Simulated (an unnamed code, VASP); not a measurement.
# Nb3Sn (Pm-3n): VASP beside the unnamed code, part 2 of 2

Aim: how closely do two programs agree when they are given the same cell, functional and k mesh? The cell is taken from a series of runs on this material, whose earlier steps may have relaxed, scaled, displaced or heated it; both programs get it as it stands.

VASP 6.6.1 and the unnamed code.

So far: Set-up; the unnamed code: relaxation of cell and atoms, PBE.

## (3) VASP: relaxation of cell and atoms, PBE

Level of this step: VASP Kohn-Sham DFT of a periodic cell, PBE, VASP PAW PBE potentials, recommended; plane waves and PAW (Nb_sv, Sn_d) (VASP).

The same cell, functional, mesh and smearing now go to VASP, with its own data sets.

Lines of VASP's logs that name or quote its potential files are left out.

Contents of INCAR:

```
SYSTEM = Nb3Sn
PREC     = Accurate       ! precision mode
ENCUT    = 600            ! plane-wave cutoff, eV
EDIFF    = 1E-6           ! SCF threshold, eV
ISMEAR   = -1             ! smearing method
SIGMA    = 0.05           ! smearing width, eV
LREAL    = .FALSE.        ! projectors in reciprocal space
LASPH    = .TRUE.         ! aspherical terms in the spheres
NELM     = 80             ! most SCF steps
ALGO     = Normal         ! electronic algorithm
ISIF     = 3              ! what is computed and relaxed
LWAVE    = .FALSE.        ! write WAVECAR
LCHARG   = .FALSE.        ! write CHGCAR
GGA      = PE             ! functional
IBRION   = 2              ! ionic algorithm
NSW      = 80             ! ionic steps
EDIFFG   = -0.01          ! ionic threshold
```

Contents of POSCAR:

```
Nb3Sn
1.0
    5.3245645000      0.0000000000      0.0000000000
    0.0000000000      5.3245645000      0.0000000000
    0.0000000000      0.0000000000      5.3245645000
Nb Sn
6 2
Direct
    0.2500000000      0.0000000000      0.5000000000
    0.7500000000      0.0000000000      0.5000000000
    0.0000000000      0.5000000000      0.2500000000
    0.0000000000      0.5000000000      0.7500000000
    0.5000000000      0.7500000000      0.0000000000
    0.5000000000      0.2500000000      0.0000000000
    0.0000000000      0.0000000000      0.0000000000
    0.5000000000      0.5000000000      0.5000000000
```

Contents of KPOINTS:

```
regular mesh
0
G
  7 7 7
  0 0 0
```

The projector-augmented-wave data sets are Nb_sv and Sn_d (PBE family, release 64).

The run is started by

```bash
$ mpirun -np 1 vasp_std > vasp.out
```

Numbers of over 12 decimals in the logs are rounded to 6 here.

The log of the run:

```text
[banner, memory and clock lines left out]
POSCAR found type information on POSCAR NbSn
 POSCAR found :  2 types and       8 ions
 LDA part: xc-table for (Slater+PW92), standard interpolation
 POSCAR, INCAR and KPOINTS ok, starting setup
 FFT: planning ... GRIDC
 FFT: planning ... GRID_SOFT
 FFT: planning ... GRID
 WAVECAR not read
 entering main loop
N       E                     dE             d eps       ncg     rms          rms(c)
DAV:   1     0.196532746750E+04    0.19653E+04   -0.55675E+04  2632   0.245E+03
DAV:   2     0.250154160732E+03   -0.17152E+04   -0.16783E+04  2544   0.894E+02
DAV:   3    -0.350950353195E+02   -0.28525E+03   -0.27573E+03  3288   0.309E+02
DAV:   4    -0.701474955775E+02   -0.35052E+02   -0.34057E+02  3832   0.931E+01
DAV:   5    -0.733028345655E+02   -0.31553E+01   -0.31186E+01  4544   0.246E+01    0.173E+01
DAV:   6    -0.706019418210E+02    0.27009E+01   -0.10250E+01  3785   0.160E+01    0.563E+00
DAV:   7    -0.703814047869E+02    0.22054E+00   -0.18800E+00  3936   0.687E+00    0.265E+00
DAV:   8    -0.703884626812E+02   -0.70579E-02   -0.26646E-01  4120   0.274E+00    0.606E-01
DAV:   9    -0.703892497577E+02   -0.78708E-03   -0.43691E-02  4024   0.112E+00    0.387E-01
DAV:  10    -0.703899205572E+02   -0.67080E-03   -0.69067E-03  4000   0.389E-01    0.650E-02
DAV:  11    -0.703898972361E+02    0.23321E-04   -0.69097E-04  3488   0.147E-01    0.303E-02
DAV:  12    -0.703898775896E+02    0.19646E-04   -0.77691E-05  4200   0.486E-02    0.763E-03
DAV:  13    -0.703898774320E+02    0.15763E-06   -0.81894E-06  2808   0.164E-02
   1 F= -.70389877E+02 E0= -.70330291E+02  d E =-.703899E+02
       N       E                     dE             d eps       ncg     rms          rms(c)
DAV:   1    -0.704872611919E+02   -0.97384E-01   -0.35919E+00  2827   0.158E+01    0.209E+00
DAV:   2    -0.704137896416E+02    0.73472E-01   -0.36645E-01  3376   0.477E+00    0.116E+00
DAV:   3    -0.703873457346E+02    0.26444E-01   -0.21612E-01  3777   0.273E+00    0.676E-01
DAV:   4    -0.703859101913E+02    0.14355E-02   -0.25623E-02  3480   0.793E-01    0.251E-01
DAV:   5    -0.703868392207E+02   -0.92903E-03   -0.27421E-03  4001   0.254E-01    0.207E-01
DAV:   6    -0.703871524955E+02   -0.31327E-03   -0.65158E-04  3808   0.106E-01    0.120E-01
DAV:   7    -0.703873831171E+02   -0.23062E-03   -0.67403E-04  3928   0.953E-02    0.147E-02
DAV:   8    -0.703873734557E+02    0.96615E-05   -0.63844E-05  3696   0.367E-02    0.158E-02
DAV:   9    -0.703873774735E+02   -0.40178E-05   -0.47523E-06  2720   0.119E-02    0.377E-03
DAV:  10    -0.703873781156E+02   -0.64213E-06   -0.96086E-07  1832   0.662E-03
   2 F= -.70387378E+02 E0= -.70328140E+02  d E =0.249932E-02
       N       E                     dE             d eps       ncg     rms          rms(c)
DAV:   1    -0.704314846525E+02   -0.44107E-01   -0.14707E+00  2717   0.102E+01    0.131E+00
DAV:   2    -0.704021809698E+02    0.29304E-01   -0.15042E-01  3345   0.302E+00    0.746E-01
DAV:   3    -0.703913301711E+02    0.10851E-01   -0.89140E-02  3786   0.175E+00    0.422E-01
DAV:   4    -0.703906254233E+02    0.70475E-03   -0.10579E-02  3442   0.504E-01    0.153E-01
DAV:   5    -0.703909259316E+02   -0.30051E-03   -0.10932E-03  3928   0.166E-01    0.130E-01
DAV:   6    -0.703909969537E+02   -0.71022E-04   -0.26389E-04  3818   0.674E-02    0.793E-02
DAV:   7    -0.703910104977E+02   -0.13544E-04   -0.29645E-04  3904   0.652E-02    0.110E-02
DAV:   8    -0.703910235775E+02   -0.13080E-04   -0.29584E-05  3330   0.258E-02    0.108E-02
DAV:   9    -0.703910213435E+02    0.22340E-05   -0.19755E-06  2144   0.808E-03    0.249E-03
DAV:  10    -0.703910210505E+02    0.29298E-06   -0.56634E-07  1673   0.517E-03
   3 F= -.70391021E+02 E0= -.70331550E+02  d E =-.114362E-02
[... lines that VASP prints between these steps are left out, but for these:]
 reached required accuracy - stopping structural energy minimisation
```

Parts of OUTCAR (step 3):

```text
 ion  position               nearest neighbor table
   1  0.250  0.000  0.500-   2 2.66   2 2.66   8 2.98   7 2.98   8 2.98   7 2.98
   2  0.750  0.000  0.500-   1 2.66   1 2.66   8 2.98   7 2.98   8 2.98   7 2.98
   3  0.000  0.500  0.250-   4 2.66   4 2.66   8 2.98   7 2.98   7 2.98   8 2.98
   4  0.000  0.500  0.750-   3 2.66   3 2.66   8 2.98   7 2.98   7 2.98   8 2.98
   5  0.500  0.750  0.000-   6 2.66   6 2.66   8 2.98   8 2.98   7 2.98   7 2.98
   6  0.500  0.250  0.000-   5 2.66   5 2.66   8 2.98   8 2.98   7 2.98   7 2.98
   7  0.000  0.000  0.000-   1 2.98   2 2.98   3 2.98   4 2.98   5 2.98   6 2.98   1 2.98   2 2.98
                             3 2.98   4 2.98   5 2.98   6 2.98
   8  0.500  0.500  0.500-   1 2.98   2 2.98   3 2.98   4 2.98   5 2.98   6 2.98   5 2.98   6 2.98
                             1 2.98   2 2.98   3 2.98   4 2.98

----------------------------------------------------------------------------------------

  volume of cell :     150.9567

  direct lattice vectors                    reciprocal lattice vectors
     5.324564500  0.000000000  0.000000000     0.187808787  0.000000000  0.000000000
     0.000000000  5.324564500  0.000000000     0.000000000  0.187808787  0.000000000
     0.000000000  0.000000000  5.324564500     0.000000000  0.000000000  0.187808787

 Following reciprocal coordinates:
            Coordinates               Weight
  0.000000  0.000000  0.000000      1.000000
[...]
44       9.0583      2.00000
     45       9.3825      2.00000
     46       9.8163      2.00000
     47      10.0822      2.00000
     48      10.0822      2.00000
     49      10.3647      2.00000
     50      10.4988      2.00000
     51      10.4988      2.00000
     52      10.9633      1.96508
     53      10.9633      1.96508
     54      10.9890      1.94237
     55      11.9546      0.00000
     56      11.9546      0.00000
     57      12.9072      0.00000
     58      12.9072      0.00000
     59      13.5202      0.00000
     60      13.7001      0.00000
     61      13.8322      0.00000
     62      13.8323      0.00000
     63      13.9354      0.00000

 k-point    18 :       0.4286    0.2857    0.2857
  band No.  band energies     occupation
      1     -43.3568      2.00000
      2     -43.3465      2.00000
      3     -43.3006      2.00000
      4     -43.2519      2.00000
      5     -43.2066      2.00000
      6     -43.2046      2.00000
      7     -19.9861      2.00000
      8     -19.9725      2.00000
      9     -19.6736      2.00000
     10     -19.5436      2.00000
     11     -19.5421      2.00000
     12     -19.4882      2.00000
     13     -19.4699      2.00000
     14     -19.3463      2.00000
     15     -19.3305      2.00000
     16     -19.3038      2.00000
     17     -19.2907      2.00000
     18     -19.2615      2.00000
     19     -19.2198      2.00000
     20     -19.2059      2.00000
     21     -19.1974      2.00000
     22     -19.1924      2.00000
     23     -18.9264      2.00000
     24     -18.9220      2.00000
     25      -9.6341      2.00000
     26      -9.6332      2.00000
     27      -9.6314      2.00000
     28      -9.6306      2.00000
     29      -9.6172      2.00000
     30      -9.6167      2.00000
     31      -9.6120      2.00000
     32      -9.6115      2.00000
     33      -9.6097      2.00000
     34      -9.6093      2.00000
     35       3.2791      2.00000
     36       3.4251      2.00000
     37       6.8757      2.00000
     38       6.9815      2.00000
     39       7.6589      2.00000
     40       7.9736      2.00000
     41       8.3774      2.00000
     42       8.7312      2.00000
     43       9.2665      2.00000
     44       9.2680      2.00000
     45       9.4501      2.00000
     46       9.8883      2.00000
     47       9.9398      2.00000
     48      10.0474      2.00000
     49      10.5367      1.99999
     50      10.5628      1.99999
     51      10.8310      1.99749
     52      10.9893      1.94199
     53      11.0477      1.82477
     54      11.2839      0.16928
[...]
62      13.7941      0.00000
     63      13.8493      0.00000

 k-point    19 :       0.4286    0.4286    0.2857
  band No.  band energies     occupation
      1     -43.3499      2.00000
      2     -43.3126      2.00000
      3     -43.2962      2.00000
      4     -43.2571      2.00000
      5     -43.2463      2.00000
      6     -43.2060      2.00000
      7     -19.9802      2.00000
      8     -19.6893      2.00000
      9     -19.6654      2.00000
     10     -19.5448      2.00000
     11     -19.5436      2.00000
     12     -19.4840      2.00000
     13     -19.4327      2.00000
     14     -19.3595      2.00000
     15     -19.3543      2.00000
     16     -19.3044      2.00000
     17     -19.2956      2.00000
     18     -19.2671      2.00000
     19     -19.2374      2.00000
     20     -19.2197      2.00000
     21     -19.2053      2.00000
     22     -19.1987      2.00000
     23     -19.1935      2.00000
     24     -18.9235      2.00000
     25      -9.6333      2.00000
     26      -9.6329      2.00000
     27      -9.6306      2.00000
     28      -9.6303      2.00000
     29      -9.6193      2.00000
     30      -9.6155      2.00000
     31      -9.6151      2.00000
     32      -9.6128      2.00000
     33      -9.6122      2.00000
     34      -9.6097      2.00000
     35       3.4434      2.00000
     36       3.4964      2.00000
     37       6.8494      2.00000
     38       7.0680      2.00000
     39       7.7842      2.00000
     40       8.0554      2.00000
     41       8.2982      2.00000
     42       8.5763      2.00000
     43       9.3556      2.00000
     44       9.3567      2.00000
     45       9.4839      2.00000
     46       9.6622      2.00000
     47       9.9972      2.00000
     48      10.1970      2.00000
     49      10.5761      1.99998
     50      10.9849      1.94676
     51      11.0718      1.73070
     52      11.1031      1.54905
     53      11.2076      0.59713
     54      11.2568      0.27419
[...]
62      13.6267      0.00000
     63      13.8273      0.00000

 k-point    20 :       0.4286    0.4286    0.4286
  band No.  band energies     occupation
      1     -43.3098      2.00000
      2     -43.3010      2.00000
      3     -43.3010      2.00000
      4     -43.2542      2.00000
      5     -43.2542      2.00000
      6     -43.2487      2.00000
      7     -19.6805      2.00000
      8     -19.6805      2.00000
      9     -19.6692      2.00000
     10     -19.5619      2.00000
     11     -19.5599      2.00000
     12     -19.4393      2.00000
     13     -19.4393      2.00000
     14     -19.3876      2.00000
     15     -19.3263      2.00000
     16     -19.2946      2.00000
     17     -19.2946      2.00000
     18     -19.2493      2.00000
     19     -19.2493      2.00000
     20     -19.2329      2.00000
     21     -19.2329      2.00000
     22     -19.2098      2.00000
     23     -19.2098      2.00000
     24     -19.2073      2.00000
     25      -9.6311      2.00000
     26      -9.6311      2.00000
     27      -9.6310      2.00000
     28      -9.6310      2.00000
     29      -9.6171      2.00000
     30      -9.6171      2.00000
     31      -9.6162      2.00000
     32      -9.6150      2.00000
     33      -9.6140      2.00000
     34      -9.6140      2.00000
     35       3.5670      2.00000
     36       3.5859      2.00000
     37       7.2578      2.00000
     38       7.4736      2.00000
     39       7.4736      2.00000
     40       7.9948      2.00000
     41       7.9948      2.00000
     42       8.2670      2.00000
     43       9.5351      2.00000
     44       9.6007      2.00000
     45       9.6007      2.00000
     46       9.9239      2.00000
     47       9.9239      2.00000
     48      10.0590      2.00000
     49      10.9463      1.97504
     50      10.9463      1.97504
     51      11.0931      1.61536
     52      11.1838      0.81242
     53      11.1838      0.81242
     54      11.2766      0.19337
[...]
62      13.6127      0.00000
     63      13.8884      0.00000

------------------------ aborting loop because EDIFF is reached ----------------------------------------

  FORCE on cell =-STRESS in cart. coord.  units (eV):
  Direction    XX          YY          ZZ          XY          YZ          ZX
  --------------------------------------------------------------------------------------
  augment   480.77701   480.77701   480.77701     0.00000     0.00000     0.00000
  -------------------------------------------------------------------------------------
  Total       -0.0043970     -0.0043970     -0.0043970      0.0000000      0.0000000     -0.0000000
  in kB       -0.0468489     -0.0468489     -0.0468489      0.0000000      0.0000000     -0.0000000
  external PRESSURE =      -0.0468489 kB  Pullay stress =       0.0000000 kB

 VOLUME and BASIS-vectors are now :
 -----------------------------------------------------------------------------
  energy-cutoff  :      600.00
  volume of cell :      150.37
      direct lattice vectors                 reciprocal lattice vectors
     5.317665474  0.000000000  0.000000000     0.188052446 -0.000000000  0.000000000
     0.000000000  5.317665474  0.000000000    -0.000000000  0.188052446  0.000000000
    -0.000000000 -0.000000000  5.317665474    -0.000000000  0.000000000  0.188052446

 POSITION                                       TOTAL-FORCE (eV/Angst)
 -----------------------------------------------------------------------------------
      1.32942     -0.00000      2.65883        -0.000000     -0.000000      0.000000
      3.98825     -0.00000      2.65883         0.000000      0.000000      0.000000
     -0.00000      2.65883      1.32942        -0.000000      0.000000     -0.000000
      5.31767      2.65883      3.98825         0.000000     -0.000000      0.000000
      2.65883      3.98825      0.00000        -0.000000     -0.000000     -0.000000
      2.65883      1.32942      0.00000         0.000000      0.000000      0.000000
      0.00000      0.00000      0.00000        -0.000000     -0.000000     -0.000000
      2.65883      2.65883      2.65883        -0.000000     -0.000000     -0.000000
 -----------------------------------------------------------------------------------
    total drift:                                0.000000     -0.000000      0.000000

  FREE ENERGIE OF THE ION-ELECTRON SYSTEM (eV)
  ---------------------------------------------------
  free  energy   TOTEN  =       -70.3910210505 eV

  energy  without entropy=      -70.2720786252  energy(sigma->0) =      -70.33154984

 reached required accuracy - stopping structural energy minimisation
```

CONTCAR:

```
Nb3Sn
   1.00000000000000
     5.3176654737986020    0.0000000000000000    0.0000000000000000
     0.0000000000000000    5.3176654737986020    0.0000000000000000
    -0.0000000000000000   -0.0000000000000000    5.3176654737986020
  Nb              Sn
     6     2
Direct
     0.2500000000000000    0.0000000000000000    0.5000000000000000
     0.7500000000000000    0.0000000000000000    0.5000000000000000
     0.0000000000000000    0.5000000000000000    0.2500000000000000
     1.0000000000000000    0.5000000000000000    0.7500000000000000
     0.5000000000000000    0.7500000000000000    0.0000000000000000
     0.5000000000000000    0.2500000000000000    0.0000000000000000
     0.0000000000000000    0.0000000000000000    0.0000000000000000
     0.5000000000000000    0.5000000000000000    0.5000000000000000
```

## (4) Side by side

Known differences besides the potentials themselves: the cutoff is 420 eV in the unnamed code and 600 eV in VASP; the unnamed code adds a Pulay correction to the stress that steers its cell, VASP none. Total energies have different zeros and are not compared.

The two programs side by side:

```tsv
quantity	unnamed code	VASP	difference
volume (Å³)	150.56	150.37	+0.13 %
edge a after relaxation, in the typed setting (Å)	5.320	5.318	+0.04 %
```

## (5) Summary of results

```
difference in volume (relaxation of cell and atoms, PBE) : 0.13 %
```

**Reading.** The difference in volume is 0.13 % (relaxation of cell and atoms, PBE), within the 1.2 % picked in this series as the mark of a large difference, as far as the stopping tolerances let one tell. Such differences can come from data sets, numerical settings and the points named under the comparisons, not from the functional's error against experiment.

[Lines on the potential files, build, host, timing and source positions are cut from VASP's logs without a mark.]

[Logs are printed without paths, hosts, clocks, repeated set-up lines and the standing remarks that a program may print on its own settings, such as how far it seeks lower states.]

[Hosts, paths, dates, database ids (printed as entryN), source tags and the programs' standing remarks are cut or masked in the printed files.]

[VASP runs that did not converge can be left out without a line of their own.]
